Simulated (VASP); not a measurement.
# Mg2Rh (I4/mmm) in VASP: further runs, part 2 of 2

VASP 6.6.1. Earlier steps stand in the parts before.

### Step 3. Single point, PBEsol (uniaxial strain along c: -3.0 %)

INCAR

```
SYSTEM = Mg2Rh
PREC = Accurate ; ENCUT = 520
EDIFF = 1E-7 ; ISMEAR = 0
SIGMA = 0.1 ; LREAL = .False.
LASPH = .True. ; NELM = 60
ALGO = Fast ; ISIF = 2
LWAVE = .False. ; LCHARG = .False.
GGA = PS ; NBANDS = 28
```

KPOINTS

```
regular mesh
0
Gamma
  12 12 4
  0 0 0
```

POSCAR

```
Mg2Rh
1.0
    3.1915445432      0.0000000000      0.0000000000
    0.0000000000      3.1915445432      0.0000000000
    0.0000000000      0.0000000000      9.7395026425
Mg Rh
4 2
Direct
    0.5000000000      0.5000000000      0.1449791706
    0.0000000000      0.0000000000      0.3550208294
    0.0000000000      0.0000000000      0.6449791706
    0.5000000000      0.5000000000      0.8550208294
    0.0000000000      0.0000000000      0.0000000000
    0.5000000000      0.5000000000      0.5000000000
```

Potentials or basis: VASP PAW PBE potentials, release 64 (Mg, Rh_pv).

Command:

```console
> cat potpaw_PBE.64/Mg/POTCAR potpaw_PBE.64/Rh_pv/POTCAR > POTCAR
> mpirun -np 1 vasp_std > vasp.out
```

OUTCAR:

```text
SYSTEM = Mg2Rh
   PREC = Accurate
   ENCUT = 520
   EDIFF = 1E-7
   ISMEAR = 0
   LREAL = .False.
   LASPH = .True.
   NELM = 60
   ISIF = 2
   GGA = PS

 ion  position               nearest neighbor table
   1  0.500  0.500  0.145-   5 2.66   5 2.66   5 2.66   5 2.66   4 2.82   2 3.05   2 3.05   2 3.05
                             2 3.05   6 3.46
   2  0.000  0.000  0.355-   6 2.66   6 2.66   6 2.66   6 2.66   3 2.82   1 3.05   1 3.05   1 3.05
                             1 3.05   5 3.46
   3  0.000  0.000  0.645-   6 2.66   6 2.66   6 2.66   6 2.66   2 2.82   4 3.05   4 3.05   4 3.05
                             4 3.05   5 3.46
   4  0.500  0.500  0.855-   5 2.66   5 2.66   5 2.66   5 2.66   1 2.82   3 3.05   3 3.05   3 3.05
                             3 3.05   6 3.46
   5  0.000  0.000  0.000-   1 2.66   4 2.66   1 2.66   4 2.66   1 2.66   4 2.66   1 2.66   4 2.66
                             3 3.46   2 3.46
   6  0.500  0.500  0.500-   2 2.66   3 2.66   2 2.66   3 2.66   2 2.66   3 2.66   2 2.66   3 2.66
                             1 3.46   4 3.46

  LATTYP: Found a simple tetragonal cell.
 ALAT       =     3.1915445432
 C/A-ratio  =     3.0516580642

  Lattice vectors:

 A1 = (   3.1915445432,   0.0000000000,   0.0000000000)
 A2 = (   0.0000000000,   3.1915445432,   0.0000000000)
 A3 = (   0.0000000000,   0.0000000000,   9.7395026425)

Analysis of symmetry for initial positions (statically):
=====================================================================
 Subroutine PRICEL returns following result:

  LATTYP: Found a body centered tetragonal cell.
 ALAT       =     3.1915445432
 C/A-ratio  =     3.0516580642

  Lattice vectors:

 A1 = (  -1.5957722716,   1.5957722716,   4.8697513212)
 A2 = (   1.5957722716,  -1.5957722716,   4.8697513212)
 A3 = (   1.5957722716,   1.5957722716,  -4.8697513212)

   2 primitive cells build up your supercell.

 Routine SETGRP: Setting up the symmetry group for a
[... 154 lines left out ...]
  volume/ion in A,a.u.               =      16.53       111.58
  Fermi-wavevector in a.u.,A,eV,Ry     =   1.188931  2.246753 19.232596  1.413556
  Thomas-Fermi vector in A             =   2.325049
   LORBIT       =      0    0 simple, 1 ext, 2 COOP (PROOUT), +10 PAW based schemes
   GGA     = PS    functional components
   LHFCALC =     F    Hartree Fock is set to
   AEXX    =    0.0000 exact exchange contribution
   IVDW    =     0    specifies the selected vdW correction
   LEPSILON=     F    determine dielectric tensor
   LRPA    =     F    only Hartree local field effects (RPA)
 non-spin polarized calculation
 RMM-DIIS sequential band-by-band and
 Gauss-broadening in eV      SIGMA  =   0.10
  energy-cutoff  :      520.00
  volume of cell :       99.21
 maximum number of plane-waves:      2704
 NGX is ok and might be reduce to    24
   NGX = 11   NGY = 11   NGZ = 37

 number of electron      37.9999997 magnetization

 Free energy of the ion-electron system (eV)
  ---------------------------------------------------
  ext. energy  EPLUGINS =         0.00000000
  ---------------------------------------------------
  free energy    TOTEN  =       -25.38545083 eV

  energy without entropy =      -25.37603184  energy(sigma->0) =      -25.38074133

 E-fermi :   5.4136     XC(G=0): -10.6760

 val. band max:        5.3693210711   @ k =   0.5000   0.0833   0.5000
 cond. band min:       5.4575628716   @ k =   0.4167   0.0833   0.0000
 fundamental gap:      0.0882418005
 Fermi energy:         5.4136308108

 k-point     1 :       0.0000    0.0000    0.0000
  band No.  band energies     occupation
      1     -40.1266      2.00000
      2     -40.1266      2.00000
      3     -40.1266      2.00000
      4     -40.1266      2.00000
      5     -40.0938      2.00000
      6     -40.0937      2.00000
[... 733 lines left out ...]
     27      11.1309      0.00000
     28      11.4770      0.00000

 [... further k-points ...]

------------------------ aborting loop because EDIFF is reached ----------------------------------------

  FORCE on cell =-STRESS in cart. coord.  units (eV):
  Direction    XX          YY          ZZ          XY          YZ          ZX
  --------------------------------------------------------------------------------------
  -------------------------------------------------------------------------------------
  Total        0.0771405      0.0771405      1.0238297      0.0000000      0.0000000     -0.0000000
  in kB        1.2458179      1.2458179     16.5348285      0.0000000      0.0000000     -0.0000000
  external PRESSURE =       6.3421548 kB  Pullay stress =       0.0000000 kB

 VOLUME and BASIS-vectors are now :
 -----------------------------------------------------------------------------
  energy-cutoff  :      520.00
  volume of cell :       99.21
      direct lattice vectors                 reciprocal lattice vectors
     3.191544543  0.000000000  0.000000000     0.313327916  0.000000000  0.000000000
     0.000000000  3.191544543  0.000000000     0.000000000  0.313327916  0.000000000
     0.000000000  0.000000000  9.739502642     0.000000000  0.000000000  0.102674647

 POSITION                                       TOTAL-FORCE (eV/Angst)
 -----------------------------------------------------------------------------------
      1.59577      1.59577      1.41203         0.000000      0.000000      0.081023
      0.00000      0.00000      3.45773         0.000000      0.000000     -0.081023
      0.00000      0.00000      6.28178         0.000000      0.000000      0.081023
      1.59577      1.59577      8.32748         0.000000      0.000000     -0.081023
      0.00000      0.00000      0.00000         0.000000      0.000000      0.000000
      1.59577      1.59577      4.86975        -0.000000     -0.000000      0.000000
 -----------------------------------------------------------------------------------
    total drift:                                0.000000      0.000000      0.000000

  FREE ENERGIE OF THE ION-ELECTRON SYSTEM (eV)
  ---------------------------------------------------
  free  energy   TOTEN  =       -25.3854508290 eV

  energy  without entropy=      -25.3760318398  energy(sigma->0) =      -25.38074133
```

OSZICAR:

```text
N       E                     dE             d eps       ncg     rms          rms(c)
DAV:   1     0.274259534996E+03    0.27426E+03   -0.20726E+04  5472   0.124E+03
DAV:   2    -0.178458840858E+02   -0.29211E+03   -0.28021E+03  5080   0.331E+02
DAV:   3    -0.263788525561E+02   -0.85330E+01   -0.83671E+01  5552   0.575E+01
DAV:   4    -0.264650163694E+02   -0.86164E-01   -0.85999E-01  5340   0.565E+00
DAV:   5    -0.264663232924E+02   -0.13069E-02   -0.13069E-02  5352   0.718E-01    0.750E+00
RMM:   6    -0.256396423240E+02    0.82668E+00   -0.15511E+00  4882   0.806E+00    0.234E+00
RMM:   7    -0.254591817226E+02    0.18046E+00   -0.31513E-01  5091   0.248E+00    0.236E+00
RMM:   8    -0.253891922275E+02    0.69989E-01   -0.24199E-01  5187   0.322E+00    0.488E-01
RMM:   9    -0.253855570229E+02    0.36352E-02   -0.14515E-02  5293   0.633E-01    0.103E-01
RMM:  10    -0.253854448756E+02    0.11215E-03   -0.15974E-03  5403   0.241E-01    0.288E-02
RMM:  11    -0.253854470038E+02   -0.21282E-05   -0.22955E-04  5558   0.956E-02    0.127E-02
RMM:  12    -0.253854498565E+02   -0.28527E-05   -0.63829E-05  5694   0.446E-02    0.532E-03
RMM:  13    -0.253854505597E+02   -0.70320E-06   -0.11431E-05  5737   0.220E-02    0.242E-03
RMM:  14    -0.253854507924E+02   -0.23264E-06   -0.31177E-06  5694   0.113E-02    0.115E-03
RMM:  15    -0.253854508290E+02   -0.36684E-07   -0.63552E-07  4423   0.604E-03
   1 F= -.25385451E+02 E0= -.25380741E+02  d E =-.941899E-02
```

Wall time 3.3 min (1 thread of Oxide Virtual Turin-like, shared host); peak memory 0.3 GiB.

What came out:

```yaml
Free_energy: -25.3855 eV
Pressure: 0.6 GPa
Largest_force: 0.081 eV/Å
Band_gap_on_the_k_mesh: zero (bands 19 and 20 overlap by 2.36 eV)
```

Forces on the atoms (eV/Å):
```
Mg   0.000  0.000  0.081
Mg   0.000  0.000 -0.081
Mg   0.000  0.000  0.081
Mg   0.000  0.000 -0.081
Rh   0.000  0.000  0.000
Rh   0.000  0.000  0.000
```

Levels at points of the mesh, in eV from the Fermi level:
```
           k point  band 16  band 17  band 18  band 19  band 20  band 21  band 22  band 23
(0.00, 0.00, 0.00)    -1.20    -1.20    -0.76    -0.76    -0.52     1.65     6.46     6.84
(0.50, 0.00, 0.00)    -1.71    -1.10    -1.10    -0.90    -0.90     0.69     0.69     3.39
(0.50, 0.50, 0.00)    -0.27     0.06     0.06     1.33     1.33     2.07     2.07     2.70
(0.00, 0.00, 0.50)    -1.23    -1.23    -1.23    -0.76    -0.76     3.91     3.91     7.32
(0.50, 0.00, 0.50)    -1.73    -1.10    -1.10    -0.36    -0.36     0.58     0.58     2.93
(0.50, 0.50, 0.50)     0.06     0.39     0.39     0.39     0.39     2.20     2.20     2.62
```

Caveat: the cell differs from its parent crystal (uniaxial strain along c: -3.0 %); the PAW data sets were made with another functional, which shifts forces and pressure a little.

### Step 4. Single point, PBEsol (uniaxial strain along c: -2.0 %, then relaxed in part)

INCAR

```
ALGO = Fast
EDIFF = 1E-7
ENCUT = 520
GGA = PS
ISIF = 2
ISMEAR = 0
LASPH = True
LCHARG = False
LREAL = False
LWAVE = False
NBANDS = 28
NELM = 60
PREC = Accurate
SIGMA = 0.1
```

KPOINTS

```
k-points
0
Gamma
  12 12 4
```

POSCAR, as its differences from that of step 3:

```diff
@@ -2,5 +2,5 @@
 1.0
-    3.1915445432      0.0000000000      0.0000000000
-    0.0000000000      3.1915445432      0.0000000000
-    0.0000000000      0.0000000000      9.7395026425
+    3.1822777271      0.0000000000      0.0000000000
+    0.0000000000      3.1822777271      0.0000000000
+    0.0000000000      0.0000000000      9.8399098862
 Mg Rh
```

Command:

```console
> cat potpaw_PBE.64/Mg/POTCAR potpaw_PBE.64/Rh_pv/POTCAR > POTCAR
> mpirun -np 1 vasp_std > vasp.out
```

Wall time 3.9 min (1 thread of Oxide Virtual Turin-like, shared host); peak memory 0.31 GiB.

Results (log left out):

```yaml
Free_energy: -25.3932 eV
Pressure: 0.3 GPa
Band_gap_on_the_k_mesh: zero (bands 19 and 20 overlap by 2.35 eV)
```

Stress tensor (GPa, compression positive):
```
0.05 0.00 0.00
0.00 0.05 0.00
0.00 0.00 0.86
```

Levels at points of the mesh, in eV from the Fermi level:
```
           k point  band 17  band 18  band 19  band 20  band 21  band 22
(0.00, 0.00, 0.00)    -1.17    -0.70    -0.70    -0.62     1.53     6.21
(0.50, 0.00, 0.00)    -1.07    -1.07    -0.91    -0.91     0.74     0.74
(0.50, 0.50, 0.00)     0.12     0.12     1.37     1.37     2.10     2.10
(0.00, 0.00, 0.50)    -1.20    -1.20    -0.70    -0.70     3.74     3.74
(0.50, 0.00, 0.50)    -1.07    -1.07    -0.37    -0.37     0.62     0.62
(0.50, 0.50, 0.50)     0.44     0.44     0.44     0.44     2.23     2.23
```

Caveat: the cell differs from its parent crystal (uniaxial strain along c: -2.0 %, then relaxed in part); the PAW data sets were made with another functional, which shifts forces and pressure a little.

### Step 5. The runs side by side

| cell | further INCAR settings | gap on the mesh (eV) | pressure (GPa) |
| --- | --- | --- | --- |
| a = 3.191, b = 3.191, c = 9.740 Å, 6 atoms, atomic positions A | ALGO = Fast; EDIFF = 1e-06; NBANDS = 28 | none | 0.5 |
| a = 3.192, b = 3.192, c = 9.740 Å, 6 atoms, atomic positions B | ALGO = Fast; EDIFF = 1e-07; NBANDS = 28 | none | 0.6 |
| a = 3.182, b = 3.182, c = 9.840 Å, 6 atoms, atomic positions B | ALGO = Fast; EDIFF = 1e-07; NBANDS = 28 | none | 0.3 |

Alike in all rows: task single point; level PBEsol; potentials or basis VASP PAW PBE potentials, release 64 (Mg, Rh_pv); no spin polarisation; k mesh 12 × 12 × 4; cutoff (eV) 520; smearing gaussian 0.1 eV.

Caveats: the PAW data sets were made with another functional, which shifts forces and pressure a little.

Total energies depend on the potentials used, so only differences within one code and one set of settings carry meaning.

The gap in the log of VASP goes by the Fermi energy; the results here count the filled bands.